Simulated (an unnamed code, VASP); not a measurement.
# GeSe2: VASP beside the unnamed code

Aim: how closely do two programs agree when they are given the same cell, functional and k mesh? Of the first pair: The structure shown is the start of the unnamed-code relaxation below; VASP solves that cell, so the two are compared at the walk's first step.

Method: plane waves, with VASP 6.6.1 beside it; RPBE, in the unnamed code.

## Step 1: The starting structure

The cell holds 3 atoms: 2 Se and 1 Ge. Its edges and angles: a = 3.773 Å, b = 3.773 Å, c = 29.880 Å, α = 90.0°, β = 90.0°, γ = 90.0°. Vacuum lies along c. The height across the vacuum is the one that the program set for its solve, not the one typed.

## Step 2: unnamed code: relaxation, RPBE

The unnamed code runs on its default PAW (the set named soft_2) files.

The two programs are compared at the cell with which this relaxation starts, whose forces are those of its first step.

Contents of input.yaml:

```yaml
crystal:
  lattice:
    - [3.77267815, 0.0, 0.0]
    - [0.0, 3.77267815, 0.0]
    - [0.0, 0.0, 18.80997154]
  atoms:
    - { symbol: Se, position: [0.0, 0.0, 0.58080497] }
    - { symbol: Se, position: [0.5, 0.5, 0.41919503] }
    - { symbol: Ge, position: [0.0, 0.5, 0.5] }
  periodic: [true, true, false]
kpoints:
  mp_grid: { grid: [6, 6, 1] }
scf:
  occupations: { method: fermi_dirac, width: 0.05 }
hamiltonian:
  xc: rpbe
output:
  forces: true
  stress: true
  write_density: true
  write_potential: true
  elf: true
  volumetric_format: npy
relax:
  f_tol: 0.02
  max_steps: 50
  cell: {}
```

Run with:

```sh
$ dft run input.yaml --threads 1 --pin off --max-ram 4096MiB --backend cpu --events-out ev --progress --plain --runs-dir out
```

Numbers of over 12 decimals in the logs are rounded to 6 here.

Output:

```text
Warning: crystal.periodic: the lattice vector that does not repeat stood 0.000° off the slab's normal, 18.810 Å along it as the deck builds it. The run solves the slab on a vector along the normal, 29.880 Å long, with every atom where it was (on the deck's vector they left 15.77 Å outside them, and the widest stretch free of ions among them is 1.52 Å). A fractional position that the run reports is one of the run's ce [...]
crystal.periodic: the lattice vector that does not repeat stood 0.000° off the slab's normal, 18.810 Å along it as the deck builds it. The run solves the slab on a vector along the normal, 29.880 Å long, with every atom where it was (on the deck's vector they left 15.77 Å outside them, and the widest stretch free of ions among them is 1.52 Å). A fractional position that the run reports is one of the run's cell, which [...]
Engine: dft, aarch64-unknown-linux-gnu
Pseudopotentials: kind: paw
Pseudopotential: Se, paw, valence charge 16, recommended cutoff 420 eV (normal), Se.paw
Pseudopotential: Ge, paw, valence charge 14, recommended cutoff 420 eV (normal), Ge.paw
Functional definition: RPBE
  parameter kappa = 0.804
  parameter beta = 0.066725
  exchange = rpbe_x(kappa = kappa, mu = beta*pi^2/3)
  correlation = pbe_c(beta = beta)
Crystal: 3 atoms, lattice volume = 425.282 Å³
Basis set: ecut = 420 eV, 8251 PW (Γ), exchange–correlation on 54×54×400 points (8 copies of the dense FFT grid, shifted against one another)
Bands: 28, of which v1, the nominal top of the filled ones, is band 23 counted from 1 (22 counted from 0)
Symmetry: 8 space group operations
Space group: P-4m2 (ITA 115), of the structure as read, at distance tolerance 7.5e-5 Å
k-points: 10 of 36
Non-local potential: Se, projectors of the file, l = 0: 2, l = 1: 2, l = 2: 3, l = 3: 1
Non-local potential: Ge, projectors of the file, l = 0: 2, l = 1: 2, l = 2: 3, l = 3: 1
PAW form: soft (Blöchl's): semilocal exchange-correlation on the pseudo side does not see the compensation charge
PAW frozen core: Se, regenerated for the run's functional, and the local potential with it (the file was generated under x = pbe(κ = 0.804, μ = 0.219515), c = pbe(β = 0.066725))
PAW frozen core: Ge, regenerated for the run's functional, and the local potential with it (the file was generated under x = pbe(κ = 0.804, μ = 0.219515), c = pbe(β = 0.066725))
PAW one-centre angular grid: Se, 590 points (default); XC on 64 Gauss nodes
PAW one-centre angular grid: Ge, 590 points (default); XC on 64 Gauss nodes
Initial density: superposition of atomic densities (neutral atoms: chi_scale 0, normalization atom), corrected by the library's trained network
Initial wavefunctions: pseudopotential atomic-orbital guess
Functional: x = rpbe, c = pbe(β = 0.066725)
SCF iter   1: F=—  HF=-15251.731342 eV  |F-HF|=—  |Δ(HF+E_count)|=         —  Δρ=1.37e-3  dr2=8.43e-3  ethr=1.77e-3  ⟨swp⟩=10.8  Hψ=1573  notcnv=0
[...]
preconditioner: auto → Resta (q_TF=auto, 1.884 Å⁻¹)  ε∞=1.6  [insulator: Δε(μ)=0.572 eV  Ē_g=9.659 eV  σ=0.050 eV  W_gap=0.99  n_scr=52 (ndim 8)  ℏωp=7.2 eV  f_vac=0.782  D(μ)=0.01/eV (n_scr^D=0)  ε∞_Penn≈1.6  vacuum switching on, ρ_ref=6.8e-3 e/Å³]
SCF iter   2: F=—  HF=-15251.730281 eV  |F-HF|=—  |Δ(HF+E_count)|=   3.37e-6  Δρ=1.00e-4  dr2=2.83e-5  ethr=2.61e-7  ⟨swp⟩=1.7  Hψ=315  notcnv=0
SCF iter   3: F=—  HF=-15251.730282 eV  |F-HF|=—  |Δ(HF+E_count)|=   1.00e-6  Δρ=1.87e-5  dr2=2.52e-6  ethr=6.15e-8  ⟨swp⟩=2.0  Hψ=365  notcnv=0
SCF iter   4: F=-15251.730282 eV  HF=-15251.730282 eV  |F-HF|=4.24e-8  |Δ(HF+E_count)|=   1.09e-7  Δρ=5.82e-6  dr2=2.81e-7  ethr=6.52e-10  ⟨swp⟩=10.0  Hψ=2306  notcnv=0
SCF 3 converged in 4 iterations: F = -15251.730282 eV  dr2 = 2.81e-7
relax step   3: F+E_penalty+E_count = -15251.73028151 eV  Δ(F+E_penalty+E_count) = -8.686e-4 eV  max|allowed force component| = 2.958e-4 eV/Å  Δτ_max = 0.0097 Å  P = +0.003 N/m  Ω = 423.849 Å³  energy of the carried Pulay correction = +2.252e-5 eV  fix = [c, alpha, beta]  reactions: c +0.000 N/m  (4 SCF iters, dr2 threshold 3.00e-7 eV, accepted)
Initial wavefunctions: pseudopotential atomic-orbital guess (no wavefunctions were taken with the density)
iter 1 solved again at ethr=7.43e-7 eV; its pass at ethr=3.10e-3 eV (dr2=3.42e-4 eV) is discarded
SCF iter   1: F=—  HF=-15251.730347 eV  |F-HF|=—  |Δ(HF+E_count)|=         —  Δρ=6.14e-6  dr2=3.07e-7  ethr=7.43e-7  ⟨swp⟩=4.3  Hψ=2357  notcnv=0
eigensolver tolerance schedule: the retry pair's looser diagonalisation over-reported the residual by 1113.46 of it (diagonalisation noise at 0.36 of the residual, at the tolerance the schedule requests for it); recorded, not acted on — ethr = c·dr2/N_el stays at c = 1.0e-1
preconditioner: auto → Resta (q_TF=auto, 1.884 Å⁻¹)  ε∞=1.6  [insulator: Δε(μ)=0.573 eV  Ē_g=9.660 eV  σ=0.050 eV  W_gap=0.99  n_scr=52 (ndim 8)  ℏωp=7.2 eV  f_vac=0.782  D(μ)=0.01/eV (n_scr^D=0)  ε∞_Penn≈1.6  vacuum switching on, ρ_ref=6.8e-3 e/Å³]
SCF iter   2: F=—  HF=-15251.730257 eV  |F-HF|=—  |Δ(HF+E_count)|=   9.02e-5  Δρ=3.28e-6  dr2=6.99e-8  ethr=6.67e-10  ⟨swp⟩=3.9  Hψ=624  notcnv=0
SCF iter   3: F=—  HF=-15251.730257 eV  |F-HF|=—  |Δ(HF+E_count)|=   2.92e-8  Δρ=1.84e-6  dr2=1.09e-8  ethr=1.52e-10  ⟨swp⟩=2.0  Hψ=410  notcnv=0
SCF iter   4: F=—  HF=-15251.730257 eV  |F-HF|=—  |Δ(HF+E_count)|=   4.71e-8  Δρ=3.60e-7  dr2=5.32e-10  ethr=2.38e-11  ⟨swp⟩=2.9  Hψ=384  notcnv=0
SCF iter   5: F=—  HF=-15251.730257 eV  |F-HF|=—  |Δ(HF+E_count)|=   3.16e-9  Δρ=1.06e-7  dr2=4.34e-11  ethr=1.16e-12  ⟨swp⟩=2.6  Hψ=428  notcnv=0
SCF iter   6: F=-15251.730257 eV  HF=-15251.730257 eV  |F-HF|=3.46e-11  |Δ(HF+E_count)|=  3.89e-10  Δρ=2.80e-8  dr2=3.14e-12  ethr=1.00e-12  ⟨swp⟩=10.5  Hψ=1531  notcnv=0
SCF 4 converged in 6 iterations: F = -15251.730257 eV  dr2 = 3.14e-12
relax step   4: F+E_penalty+E_count = -15251.73025689 eV  Δ(F+E_penalty+E_count) = +2.462e-5 eV  max|allowed force component| = 1.928e-4 eV/Å  Δτ_max = 0.0000 Å  P = +0.003 N/m  Ω = 423.849 Å³  fix = [c, alpha, beta]  reactions: c +0.000 N/m  stress off target by 2.66e-3 N/m on what of the cell is left free  SCF on the basis re-selected at this cell (its energy is not comparable with the rows above)  (6 SCF iters)
basis re-selected at this cell: Δ(F+E_penalty+E_count) = +2.462e-5 eV, ΔP = -0.000 N/m vs the last step (what re-selecting the basis moved, of the pressure what is left beyond the Pulay correction that the steps carried, after the strain that the cell walked since its last selection, with what the two solves' SCF thresholds leave and, on support functions, any second-order correction that the steps lacked; it is no m [...]
WARN: The output density's exchange-correlation potential varies sharply where the density is thin. Do not read a vacuum level from v_tot or v_xc, or from such a field of the output density. On a cell that repeats whose density bears no net charge and no dipole along the vacuum's axis use v_es (v_loc + v_h of the components); under efield.dipole_correction with no amplitude use v_es + v_field, which holds any externa [...]
SCF converged after 6 iterations
Free energy (F): -15251.730257 eV
Harris-Foulkes:  -15251.730257 eV  (|F-HF|=3.46e-11)
Internal energy: -15251.730055 eV  (E = F + TS)
E sigma→0 (E₀):  -15251.730156 eV
Entropy (-TS):   -0.000201 eV (-0.067 meV/atom)
Fermi energy:    -4.654195 eV
--- Per-component energies (eV) ---
  E_band       = -1521.409593
  E_kinetic    = 344.692488
  E_local      = -87609.120215  (includes V_loc(G=0)·N_el)
  E_nonlocal   = -775.695884
  E_hartree    = 43323.886283
  E_xc         = -282.470840
  E_vxc        = -257.823103  (∫ρ·V_xc dr)
  E_paw        = -5859.896878  (= ΣΔE_a)
  E_vpaw       = 128.765387  (= ΣTr[D̂ρ^β])
  E_aug_tail   = -0.000841  (compensation charges beyond the density's cutoff)
  E_ewald      = 35607.606935
  E_core_change = -0.731105  (= ΣΔE_core)
  E_smearing   = -0.000201  (= −TS)
  E_closure    = -0.000000  (closes the sum)
  Σ components = -15251.730257   (vs F -15251.730257, Δ=0.00e0)
--- Forces (eV/Å), atoms counted from 1 ---
  atom   1  Se    -0.00000000     0.00000000     0.00019278
  atom   2  Se    -0.00000000    -0.00000000    -0.00019278
  atom   3  Ge    -0.00000000    -0.00000000    -0.00000000
  max |Σ_I F_I| component: 5.55e-17 eV/Å
--- 2D stress c σ (N/m, compression-positive) ---
        0.002656      -0.000000       0.000000
       -0.000000       0.002656      -0.000000
        0.000000      -0.000000       0.000000
  P = ½ c Tr σ = 0.0027 N/m
--- Band table (eV; the first three rows and the last of 10) ---
  k-point 0: bands = [... 19 lower, -7.8728, -7.0486, -5.3479, -5.3479, -4.3894, -3.4425, -0.5935, -0.4445, ... 1 higher]
  k-point 1: bands = [... 19 lower, -7.7717, -7.1682, -5.9656, -5.2616, -4.0740, -2.1894, -1.0013, -0.2042, ... 1 higher]
  k-point 2: bands = [... 19 lower, -7.7936, -7.5530, -6.5448, -5.0706, -4.0909, -1.4778, -0.6294, -0.4676, ... 1 higher]
  k-point 9: bands = [... 19 lower, -8.1151, -8.1151, -7.5096, -6.5679, -3.7825, -1.9636, -1.9636, 1.3059, ... 1 higher]
  the weakly bound empty levels are not read free of the cell's end (no_gap_told)
--- Relaxed structure (3 steps of the walk, 3 accepted, 1 SCFs on fresh bases) ---
  F+E_penalty+E_count = -15251.73025689 eV   max|allowed force component| = 1.928e-4 eV/Å   (the final SCF, on the basis selected at the relaxed cell)
  cell:  # Å, volume = 423.8489 Å³
    - [3.766318, 0, 0]
    - [0, 3.766318, 0.0]
    - [0, 0.0, 29.879757]
  atoms:
    - { symbol: Se, position: [0, 0, 0.366093] }
    - { symbol: Se, position: [0.5, 0.5, 0.263430] }
    - { symbol: Ge, position: [0, 0.5, 0.314761] }
```

Run time: 35 s. Hardware: 1 thread of Arm Neoverse V2, shared host; peak memory 0.52 GiB.

Reading the cycles: dr2 is the Hartree energy of the density residual (eV), the measure of convergence; HF is the Harris–Foulkes estimate of the energy, which meets the free energy F at convergence.

## Step 3: VASP: single point, RPBE, start cell, pair 1

The same cell, functional, mesh and smearing now go to VASP, with its own data sets.

Lines of VASP's logs that name or quote its potential files are left out.

Contents of INCAR:

```
SYSTEM = GeSe2
PREC = Accurate
ENCUT = 410
EDIFF = 1E-06
NELM = 120
ISMEAR = -1
SIGMA = 0.05
LREAL = .FALSE.
ALGO = Normal
GGA = RP
NBANDS = 19
LORBIT = 11
LWAVE = .FALSE.
LCHARG = .FALSE.
ISIF = 2
LDIPOL = .TRUE.
IDIPOL = 3
DIPOL = 0.5 0.5 0.315
LVHAR = .TRUE.
LASPH = .TRUE.
GGA_COMPAT = .FALSE.
EFERMI = MIDGAP
NELMDL = -8
```

Contents of POSCAR:

```
GeSe2
1.0
    3.7726780000      0.0000000000      0.0000000000
    0.0000000000      3.7726780000      0.0000000000
    0.0000000000      0.0000000000     29.8797570000
Se Ge
2 1
Direct
    0.0000000000      0.0000000000      0.3656296469
    0.5000000000      0.5000000000      0.2638926080
    0.0000000000      0.5000000000      0.3147611274
```

Contents of KPOINTS:

```
Automatic mesh
0
Gamma
6 6 1
0 0 0
```

The projector-augmented-wave data sets are Se and Ge_d (PBE family, release 64).

Run with:

```sh
$ mpirun -np 1 vasp_std
```

Output:

```text
[banner, memory and clock lines left out]
running    1 mpi-ranks, on    1 nodes
 distrk:  each k-point on    1 cores,    1 groups
 distr:  one band on    1 cores,    1 groups

 POSCAR found type information on POSCAR SeGe
 POSCAR found :  2 types and       3 ions
|                                                                             |
|               ----> ADVICE to this user running VASP <----                  |
|                                                                             |
|     You enforced a specific xc type in the INCAR file but a different       |
|     [... a line on the potential file left out ...]
|     I HOPE YOU KNOW WHAT YOU ARE DOING!                                     |
|                                                                             |

 LDA part: xc-table for (Slater+PW92), standard interpolation
 POSCAR, INCAR and KPOINTS ok, starting setup
 FFT: planning ... GRIDC
 FFT: planning ... GRID_SOFT
 FFT: planning ... GRID
 WAVECAR not read
 entering main loop
       N       E                     dE             d eps       ncg     rms          rms(c)
DAV:   1     0.163512307250E+03    0.16351E+03   -0.97738E+03   460   0.967E+02
DAV:   2     0.115815278000E+02   -0.15193E+03   -0.14660E+03   480   0.207E+02
DAV:   3    -0.109247266625E+02   -0.22506E+02   -0.22459E+02   543   0.944E+01
DAV:   4    -0.115886849431E+02   -0.66396E+00   -0.66343E+00   471   0.225E+01
DAV:   5    -0.116180640571E+02   -0.29379E-01   -0.29378E-01   577   0.420E+00
DAV:   6    -0.116183185935E+02   -0.25454E-03   -0.25453E-03   508   0.345E-01
DAV:   7    -0.116183338889E+02   -0.15295E-04   -0.15295E-04   585   0.773E-02
DAV:   8    -0.116183341374E+02   -0.24853E-06   -0.24885E-06   455   0.907E-03    0.534E+00
DAV:   9    -0.113698057842E+02    0.24853E+00   -0.51088E-01   585   0.723E+00    0.355E+00
DAV:  10    -0.113364268748E+02    0.33379E-01   -0.27665E-01   472   0.270E+00    0.453E-01
DAV:  11    -0.113324888228E+02    0.39381E-02   -0.29539E-02   510   0.166E+00    0.246E-01
DAV:  12    -0.113322832672E+02    0.20556E-03   -0.37084E-03   495   0.355E-01    0.754E-02
DAV:  13    -0.113319966723E+02    0.28659E-03   -0.35777E-04   541   0.171E-01    0.434E-02
DAV:  14    -0.113318575442E+02    0.13913E-03   -0.43675E-04   454   0.103E-01    0.144E-02
[...]
DAV:  18    -0.113325674083E+02   -0.10353E-03   -0.94150E-06   431   0.138E-02    0.196E-03
DAV:  19    -0.113326108965E+02   -0.43488E-04   -0.18480E-06   395   0.605E-03    0.118E-03
DAV:  20    -0.113326188794E+02   -0.79830E-05   -0.19593E-07   415   0.212E-03    0.533E-04
DAV:  21    -0.113326315771E+02   -0.12698E-04   -0.58050E-07   362   0.226E-03    0.461E-04
DAV:  22    -0.113326334903E+02   -0.19131E-05   -0.30876E-08   407   0.896E-04    0.199E-04
DAV:  23    -0.113326359781E+02   -0.24879E-05   -0.33270E-08   353   0.759E-04    0.126E-04
DAV:  24    -0.113326370803E+02   -0.11021E-05   -0.96009E-09   377   0.430E-04    0.634E-05
DAV:  25    -0.113326377581E+02   -0.67785E-06   -0.71117E-09   355   0.391E-04
   1 F= -.11332638E+02 E0= -.11332547E+02  d E =-.182443E-03
```

(Part 1 of 2 ends here.)

[Lines on the potential files, build, host, timing and source positions are cut from VASP's logs without a mark.]

[Logs are printed without paths, hosts, clocks, repeated set-up lines and the standing remarks that a program may print on its own settings, such as how far it seeks lower states.]

[Hosts, paths, dates, database ids (printed as entryN), source tags and the programs' standing remarks are cut or masked in the printed files.]

[VASP runs that did not converge can be left out without a line of their own.]
